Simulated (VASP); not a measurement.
# LaNi2As2: structure and properties in VASP, part 5 of 15

Aim: relax LaNi2As2 with PBEsol + U, compute its properties on that cell and hold them against experiment. The start is a computed cell from the Materials Project.

VASP 6.6.1, plane waves and PAW; the level of theory is named at each step.

Still holding for the runs below: A U on the itinerant d states of such a compound is hard to justify; it moves the bands at the Fermi level.

So far. Step 5 (Magnetic start: antiferromagnetic, q = (1/2, 1/2, 1/2)): The energy lies +0.0 meV an atom from the first pattern, and both runs end without moments, so a difference comes from cell, mesh or thresholds alone. The moments fall under 0.1 μB, and the mesh shows no gap.

### Step 6. Magnetic start: antiferromagnetic, q = (1/2, 0, 0)

Level of this step: PBEsol, DFT+U (Ni d 4 eV), spin-polarised from an antiferromagnetic start; plane waves and PAW (La, Ni, As) (VASP).

Next, a pattern with opposite moments, which needs a doubled cell; q is given in the reciprocal vectors of the primitive cell.

The input, INCAR:

```
SYSTEM = LaNi2As2
PREC = Accurate
ENCUT = 400
EDIFF = 1E-06
NELM = 150
ISMEAR = 1
SIGMA = 0.2
LREAL = .FALSE.
ALGO = Normal
GGA = PS
NBANDS = 56
ISPIN = 2
MAGMOM = 0 0 1 -1 1 -1 0 0 0 0
LDAU = .TRUE.
LDAUTYPE = 2
LDAUL = -1 2 -1
LDAUU = 0 4 0
LDAUJ = 0 0 0
LDAUPRINT = 1
LASPH = .TRUE.
LMAXMIX = 6
AMIX = 0.2
BMIX = 1E-04
AMIX_MAG = 0.8
BMIX_MAG = 1E-04
LORBIT = 11
LWAVE = .FALSE.
LCHARG = .FALSE.
KPAR = 8
ISIF = 2
```

The input, POSCAR:

```
LaNi2As2
1.0
   -4.1106752304      4.1106752304     10.0364216614
    2.0553376152     -2.0553376152      5.0182108307
    2.0553376152      2.0553376152     -5.0182108307
La Ni As
2 4 4
Direct
    0.0000000000      0.0000000000      0.0000000000
    0.5000000000      0.0000000000      0.0000000000
    0.1250000000      0.7500000000      0.5000000000
    0.6250000000      0.7500000000      0.5000000000
    0.3750000000      0.2500000000      0.5000000000
    0.8750000000      0.2500000000      0.5000000000
    0.3190804300      0.6381608600      0.0000000000
    0.8190804300      0.6381608600      0.0000000000
    0.1809195700      0.3618391400      0.0000000000
    0.6809195700      0.3618391400      0.0000000000
```

The input, KPOINTS:

```
Automatic mesh
0
Gamma
8 8 8
0 0 0
```

Potentials, in the order of the species: La, Ni and As (PBE family, release 64).

Started as:

```bash
$ mpirun -np 8 vasp_std
```

The log of the run:

```text
[... set-up lines as in an earlier step ...]
 entering main loop
       N       E                     dE             d eps       ncg     rms          rms(c)
DAV:   1     0.681135301504E+03    0.68114E+03   -0.25984E+04 33792   0.169E+03
DAV:   2     0.816898073164E+02   -0.59945E+03   -0.55144E+03 36680   0.344E+02
DAV:   3    -0.405320893363E+02   -0.12222E+03   -0.11081E+03 36856   0.173E+02
DAV:   4    -0.561125688560E+02   -0.15580E+02   -0.14873E+02 60840   0.596E+01
DAV:   5    -0.572797632181E+02   -0.11672E+01   -0.11512E+01 60216   0.188E+01    0.214E+01
DAV:   6    -0.566520302592E+02    0.62773E+00   -0.47658E+01 58040   0.621E+01    0.169E+01
DAV:   7    -0.549147591933E+02    0.17373E+01   -0.92815E+00 47992   0.361E+01    0.911E+00
DAV:   8    -0.553875032781E+02   -0.47274E+00   -0.81819E+00 58800   0.213E+01    0.725E+00
DAV:   9    -0.551108531790E+02    0.27665E+00   -0.22574E+00 63864   0.129E+01    0.290E+00
DAV:  10    -0.550452590676E+02    0.65594E-01   -0.65064E-01 55312   0.732E+00    0.170E+00
DAV:  11    -0.550628084983E+02   -0.17549E-01   -0.13960E-01 54056   0.296E+00    0.161E+00
DAV:  12    -0.550678575809E+02   -0.50491E-02   -0.23708E-02 59968   0.985E-01    0.808E-01
DAV:  13    -0.550693304996E+02   -0.14729E-02   -0.29507E-02 65712   0.248E+00    0.247E-01
DAV:  14    -0.550705958547E+02   -0.12654E-02   -0.12916E-02 50896   0.777E-01    0.176E-01
DAV:  15    -0.550710336176E+02   -0.43776E-03   -0.44247E-03 63264   0.559E-01    0.129E-01
DAV:  16    -0.550712584671E+02   -0.22485E-03   -0.10278E-03 65360   0.402E-01    0.875E-02
DAV:  17    -0.550713354527E+02   -0.76986E-04   -0.41339E-04 55976   0.138E-01    0.579E-02
DAV:  18    -0.550713680737E+02   -0.32621E-04   -0.15633E-04 64328   0.888E-02    0.364E-02
DAV:  19    -0.550713788605E+02   -0.10787E-04   -0.86052E-05 66240   0.101E-01    0.149E-02
DAV:  20    -0.550713825359E+02   -0.36754E-05   -0.47703E-05 65480   0.481E-02    0.934E-03
DAV:  21    -0.550713824704E+02    0.65515E-07   -0.68030E-06 52056   0.177E-02
   1 F= -.55071382E+02 E0= -.55073162E+02  d E =0.533967E-02  mag=     0.0000
```

It took 14 min on 8 MPI ranks of Intel Xeon Platinum 8259CL at 2.50GHz (Skylake/Cascade Lake), shared host; peak memory 12 GiB; 1.7 h of CPU time.

From OUTCAR (step 6):

```text
   k-points           NKPTS =    150   k-points in BZ     NKDIM =    150   number of bands    NBANDS=     56

   ENCUT  =  400.0 eV  29.40 Ry    5.42 a.u.  18.91  9.46  9.46*2*pi/ulx,y,z

   NELECT =      82.0000    total number of electrons

atom =   3  type =  2  l = 2

 onsite density matrix

spin component  1

  0.9218 -0.0000 -0.0000 -0.0001 -0.0000
 -0.0000  0.8630  0.0000 -0.0000 -0.0002
 -0.0000  0.0000  0.8766 -0.0000 -0.0003
 -0.0001 -0.0000 -0.0000  0.8633 -0.0000
 -0.0000 -0.0002 -0.0003 -0.0000  0.8424

spin component  2

  0.9219 -0.0000 -0.0000 -0.0001 -0.0000
 -0.0000  0.8630  0.0001 -0.0000 -0.0002
 -0.0000  0.0001  0.8766 -0.0000 -0.0003
 -0.0001 -0.0000 -0.0000  0.8633 -0.0000
 -0.0000 -0.0002 -0.0003 -0.0000  0.8424

 occupancies and eigenvectors

  o =  0.8424  v =  0.0000  0.0106  0.0075  0.0000  0.9999  0.0000  0.0000  0.0000  0.0000  0.0000      0.0000  0.0000  0.0000  0.0000  0.0000  0.0000  0.0000  0.0000  0.0000  0.0000
  o =  0.8424  v =  0.0000  0.0000  0.0000  0.0000  0.0000  0.0000  0.0106  0.0075 -0.0000  0.9999      0.0000  0.0000  0.0000  0.0000  0.0000  0.0000  0.0000  0.0000  0.0000  0.0000
  o =  0.8630  v =  0.0000  0.9999 -0.0035  0.0000 -0.0106  0.0000  0.0000  0.0000  0.0000  0.0000      0.0000  0.0000  0.0000  0.0000  0.0000  0.0000  0.0000  0.0000  0.0000  0.0000
  o =  0.8630  v =  0.0000  0.0000  0.0000  0.0000  0.0000 -0.0000  0.9999 -0.0039 -0.0000 -0.0106      0.0000  0.0000  0.0000  0.0000  0.0000  0.0000  0.0000  0.0000  0.0000  0.0000
  o =  0.8633  v =  0.0016 -0.0000  0.0000  1.0000  0.0000  0.0000  0.0000  0.0000  0.0000  0.0000      0.0000  0.0000  0.0000  0.0000  0.0000  0.0000  0.0000  0.0000  0.0000  0.0000
  o =  0.8633  v =  0.0000  0.0000  0.0000  0.0000  0.0000  0.0015  0.0000 -0.0000  1.0000 -0.0000      0.0000  0.0000  0.0000  0.0000  0.0000  0.0000  0.0000  0.0000  0.0000  0.0000
  o =  0.8766  v =  0.0000  0.0034  1.0000 -0.0000 -0.0076  0.0000  0.0000  0.0000  0.0000  0.0000      0.0000  0.0000  0.0000  0.0000  0.0000  0.0000  0.0000  0.0000  0.0000  0.0000
  o =  0.8766  v =  0.0000  0.0000  0.0000  0.0000  0.0000 -0.0000 -0.0038 -1.0000 -0.0000  0.0075      0.0000  0.0000  0.0000  0.0000  0.0000  0.0000  0.0000  0.0000  0.0000  0.0000
  o =  0.9218  v = -1.0000  0.0000  0.0000  0.0016  0.0000  0.0000  0.0000  0.0000  0.0000  0.0000      0.0000  0.0000  0.0000  0.0000  0.0000  0.0000  0.0000  0.0000  0.0000  0.0000
  o =  0.9219  v =  0.0000  0.0000  0.0000  0.0000  0.0000 -1.0000  0.0000  0.0000  0.0015  0.0000      0.0000  0.0000  0.0000  0.0000  0.0000  0.0000  0.0000  0.0000  0.0000  0.0000

atom =   4  type =  2  l = 2

 onsite density matrix

spin component  1

  0.9219  0.0000  0.0000 -0.0001  0.0000
  0.0000  0.8630  0.0001 -0.0000 -0.0002
  0.0000  0.0001  0.8766  0.0000 -0.0003
 -0.0001 -0.0000  0.0000  0.8633  0.0000
  0.0000 -0.0002 -0.0003  0.0000  0.8424

spin component  2

  0.9218  0.0000  0.0000 -0.0001  0.0000
  0.0000  0.8630  0.0000 -0.0000 -0.0002
  0.0000  0.0000  0.8766  0.0000 -0.0003
 -0.0001 -0.0000  0.0000  0.8633  0.0000
  0.0000 -0.0002 -0.0003  0.0000  0.8424

 occupancies and eigenvectors

  o =  0.8424  v =  0.0000  0.0000  0.0000  0.0000  0.0000  0.0000  0.0106  0.0075  0.0000  0.9999      0.0000  0.0000  0.0000  0.0000  0.0000  0.0000  0.0000  0.0000  0.0000  0.0000
  o =  0.8424  v =  0.0000 -0.0106 -0.0075  0.0000 -0.9999  0.0000  0.0000  0.0000  0.0000  0.0000      0.0000  0.0000  0.0000  0.0000  0.0000  0.0000  0.0000  0.0000  0.0000  0.0000
  o =  0.8630  v =  0.0000  0.0000  0.0000  0.0000  0.0000  0.0000  0.9999 -0.0035  0.0000 -0.0106      0.0000  0.0000  0.0000  0.0000  0.0000  0.0000  0.0000  0.0000  0.0000  0.0000
  o =  0.8630  v = -0.0000  0.9999 -0.0039 -0.0000 -0.0106  0.0000  0.0000  0.0000  0.0000  0.0000      0.0000  0.0000  0.0000  0.0000  0.0000  0.0000  0.0000  0.0000  0.0000  0.0000
[...]
o =  0.8630  v =  0.0000  0.0000  0.0000  0.0000  0.0000  0.0000 -0.9999  0.0035  0.0000  0.0106      0.0000  0.0000  0.0000  0.0000  0.0000  0.0000  0.0000  0.0000  0.0000  0.0000
  o =  0.8630  v =  0.0000  0.9999 -0.0039  0.0000 -0.0106  0.0000  0.0000  0.0000  0.0000  0.0000      0.0000  0.0000  0.0000  0.0000  0.0000  0.0000  0.0000  0.0000  0.0000  0.0000
  o =  0.8633  v =  0.0000  0.0000  0.0000  0.0000  0.0000 -0.0016 -0.0000  0.0000 -1.0000  0.0000      0.0000  0.0000  0.0000  0.0000  0.0000  0.0000  0.0000  0.0000  0.0000  0.0000
  o =  0.8633  v = -0.0015  0.0000 -0.0000 -1.0000 -0.0000  0.0000  0.0000  0.0000  0.0000  0.0000      0.0000  0.0000  0.0000  0.0000  0.0000  0.0000  0.0000  0.0000  0.0000  0.0000
  o =  0.8766  v =  0.0000  0.0000  0.0000  0.0000  0.0000  0.0000  0.0034  1.0000  0.0000 -0.0076      0.0000  0.0000  0.0000  0.0000  0.0000  0.0000  0.0000  0.0000  0.0000  0.0000
  o =  0.8766  v = -0.0000 -0.0038 -1.0000  0.0000  0.0075  0.0000  0.0000  0.0000  0.0000  0.0000      0.0000  0.0000  0.0000  0.0000  0.0000  0.0000  0.0000  0.0000  0.0000  0.0000
  o =  0.9218  v =  0.0000  0.0000  0.0000  0.0000  0.0000 -1.0000  0.0000  0.0000  0.0016 -0.0000      0.0000  0.0000  0.0000  0.0000  0.0000  0.0000  0.0000  0.0000  0.0000  0.0000
  o =  0.9219  v = -1.0000 -0.0000  0.0000  0.0015 -0.0000  0.0000  0.0000  0.0000  0.0000  0.0000      0.0000  0.0000  0.0000  0.0000  0.0000  0.0000  0.0000  0.0000  0.0000  0.0000

 E-fermi :   8.7713

 spin component 1
 k-point     1 :       0.0000    0.0000    0.0000
  band No.  band energies     occupation
    ...
     35       6.9915      1.00000
     36       7.0343      1.00000
     37       7.3490      1.00000
     38       7.9977      1.00000
     39       8.0003      1.00000
     40       8.9757     -0.02728
     41       9.1280     -0.01507
     42       9.3527     -0.00016
     43       9.3534     -0.00015
     44       9.3619     -0.00012
    ...

 k-point     2 :       0.1250    0.0000    0.0000
  band No.  band energies     occupation
    ...
     36       7.0156      1.00000
     37       7.4038      1.00000
     38       7.9915      1.00000
     39       8.0074      1.00000
     40       8.5969      1.00624
     41       9.2609     -0.00146
     42       9.2854     -0.00084
     43       9.3499     -0.00017
     44       9.5630     -0.00000
     45      10.5597     -0.00000
    ...

  Total       -4.1104602     -4.1832477     -5.1948772      0.0000000      0.0275570      0.0000000
  in kB      -38.8325398    -39.5201815    -49.0772971      0.0000000      0.2603375      0.0000000
  external PRESSURE =     -42.4766728 kB  Pullay stress =       0.0000000 kB

 POSITION                                       TOTAL-FORCE (eV/Angst)
 -----------------------------------------------------------------------------------
      0.00000      0.00000      0.00000        -0.000000     -0.000000     -0.000000
     -2.05534      2.05534      5.01821         0.000000     -0.000000     -0.000000
      2.05534      0.00000      2.50911        -0.000000      0.000339     -0.002019
      0.00000      2.05534      7.52732        -0.000000      0.000339     -0.002019
      0.00000      2.05534      2.50911        -0.000000     -0.000339      0.002019
     -2.05534      4.11068      7.52732        -0.000000     -0.000339      0.002019
      0.00000      0.00000      6.40485        -0.000000      0.002932     -0.013312
     -2.05534      2.05534     11.42306        -0.000000      0.002932     -0.013312
      0.00000      0.00000      3.63157        -0.000000     -0.002932      0.013312
     -2.05534      2.05534      8.64978        -0.000000     -0.002932      0.013312
 -----------------------------------------------------------------------------------
    total drift:                                0.000000     -0.000000      0.000000

  FREE ENERGIE OF THE ION-ELECTRON SYSTEM (eV)
  ---------------------------------------------------
  free  energy   TOTEN  =       -55.0713824704 eV

  energy  without entropy=      -55.0767221441  energy(sigma->0) =      -55.07316236

 magnetization (x)
# of ion       s       p       d       f       tot
--------------------------------------------------
    1        0.000   0.000   0.000   0.000   0.000
    2        0.000   0.000   0.000   0.000   0.000
    3       -0.000  -0.000  -0.000   0.000  -0.000
    4        0.000   0.000   0.000   0.000   0.000
    5       -0.000  -0.000  -0.000   0.000  -0.000
    6        0.000   0.000   0.000   0.000   0.000
    7        0.000   0.000  -0.000   0.000   0.000
    8       -0.000  -0.000   0.000   0.000  -0.000
    9        0.000   0.000  -0.000   0.000   0.000
   10       -0.000  -0.000   0.000   0.000  -0.000
--------------------------------------------------
tot          0.000   0.000   0.000   0.000   0.000

[... 15 further parts left out ...]
```

This step gave:

| Quantity | Value |
| --- | --- |
| irreducible k-points | 150 |
| symmetry operations | 4 |
| free energy (TOTEN) | -55.0714 eV |
| energy at zero smearing | -55.0732 eV |
| Fermi energy | 8.771 eV |
| pressure | -4.248 GPa |

The energy lies -0.2 meV an atom from the first pattern, and both runs end without moments, so a difference comes from cell, mesh or thresholds alone. The moments fall under 0.1 μB, and the mesh shows no gap.

### Step 7. The orders side by side

This step: collinear orders at PBEsol, DFT+U (Ni d 4 eV); plane waves and PAW (VASP 6.6.1).

No new run; the numbers come from the runs before.

Patterns, by row:

```tsv
start	atoms	energy less that of the first (meV/atom)	largest site moment (μB)	end state
ferromagnetic	5	0	0	non-magnetic
antiferromagnetic within the cell	5	0	0	non-magnetic
antiferromagnetic, q = (0, 0, 1/2)	10	-0.4	0	non-magnetic
antiferromagnetic, q = (1/2, 1/2, 1/2)	10	0	0	non-magnetic
antiferromagnetic, q = (1/2, 0, 0)	10	-0.2	0	non-magnetic
```

All patterns lost their moments. Runs that ended non-magnetic differ by up to 0.5 meV an atom among themselves, which can come from the unlike meshes of the cells or from a run that isn't fully settled. The session goes on with moments started at or near zero.

(Part 5 of 15 ends here.)

[Lines on the potential files, build, host, timing and source positions are cut from VASP's logs without a mark.]

[Logs are printed without paths, hosts, clocks, repeated set-up lines and the standing remarks that a program may print on its own settings, such as how far it seeks lower states.]

[Hosts, paths, dates, database ids (printed as entryN), source tags and the programs' standing remarks are cut or masked in the printed files.]

[A measured line is paired with the nearest computed mode of its activity, which favours agreement.]

[In band tables of VASP the shares of atoms and orbitals are scaled to a sum of 1 inside the atoms' spheres.]
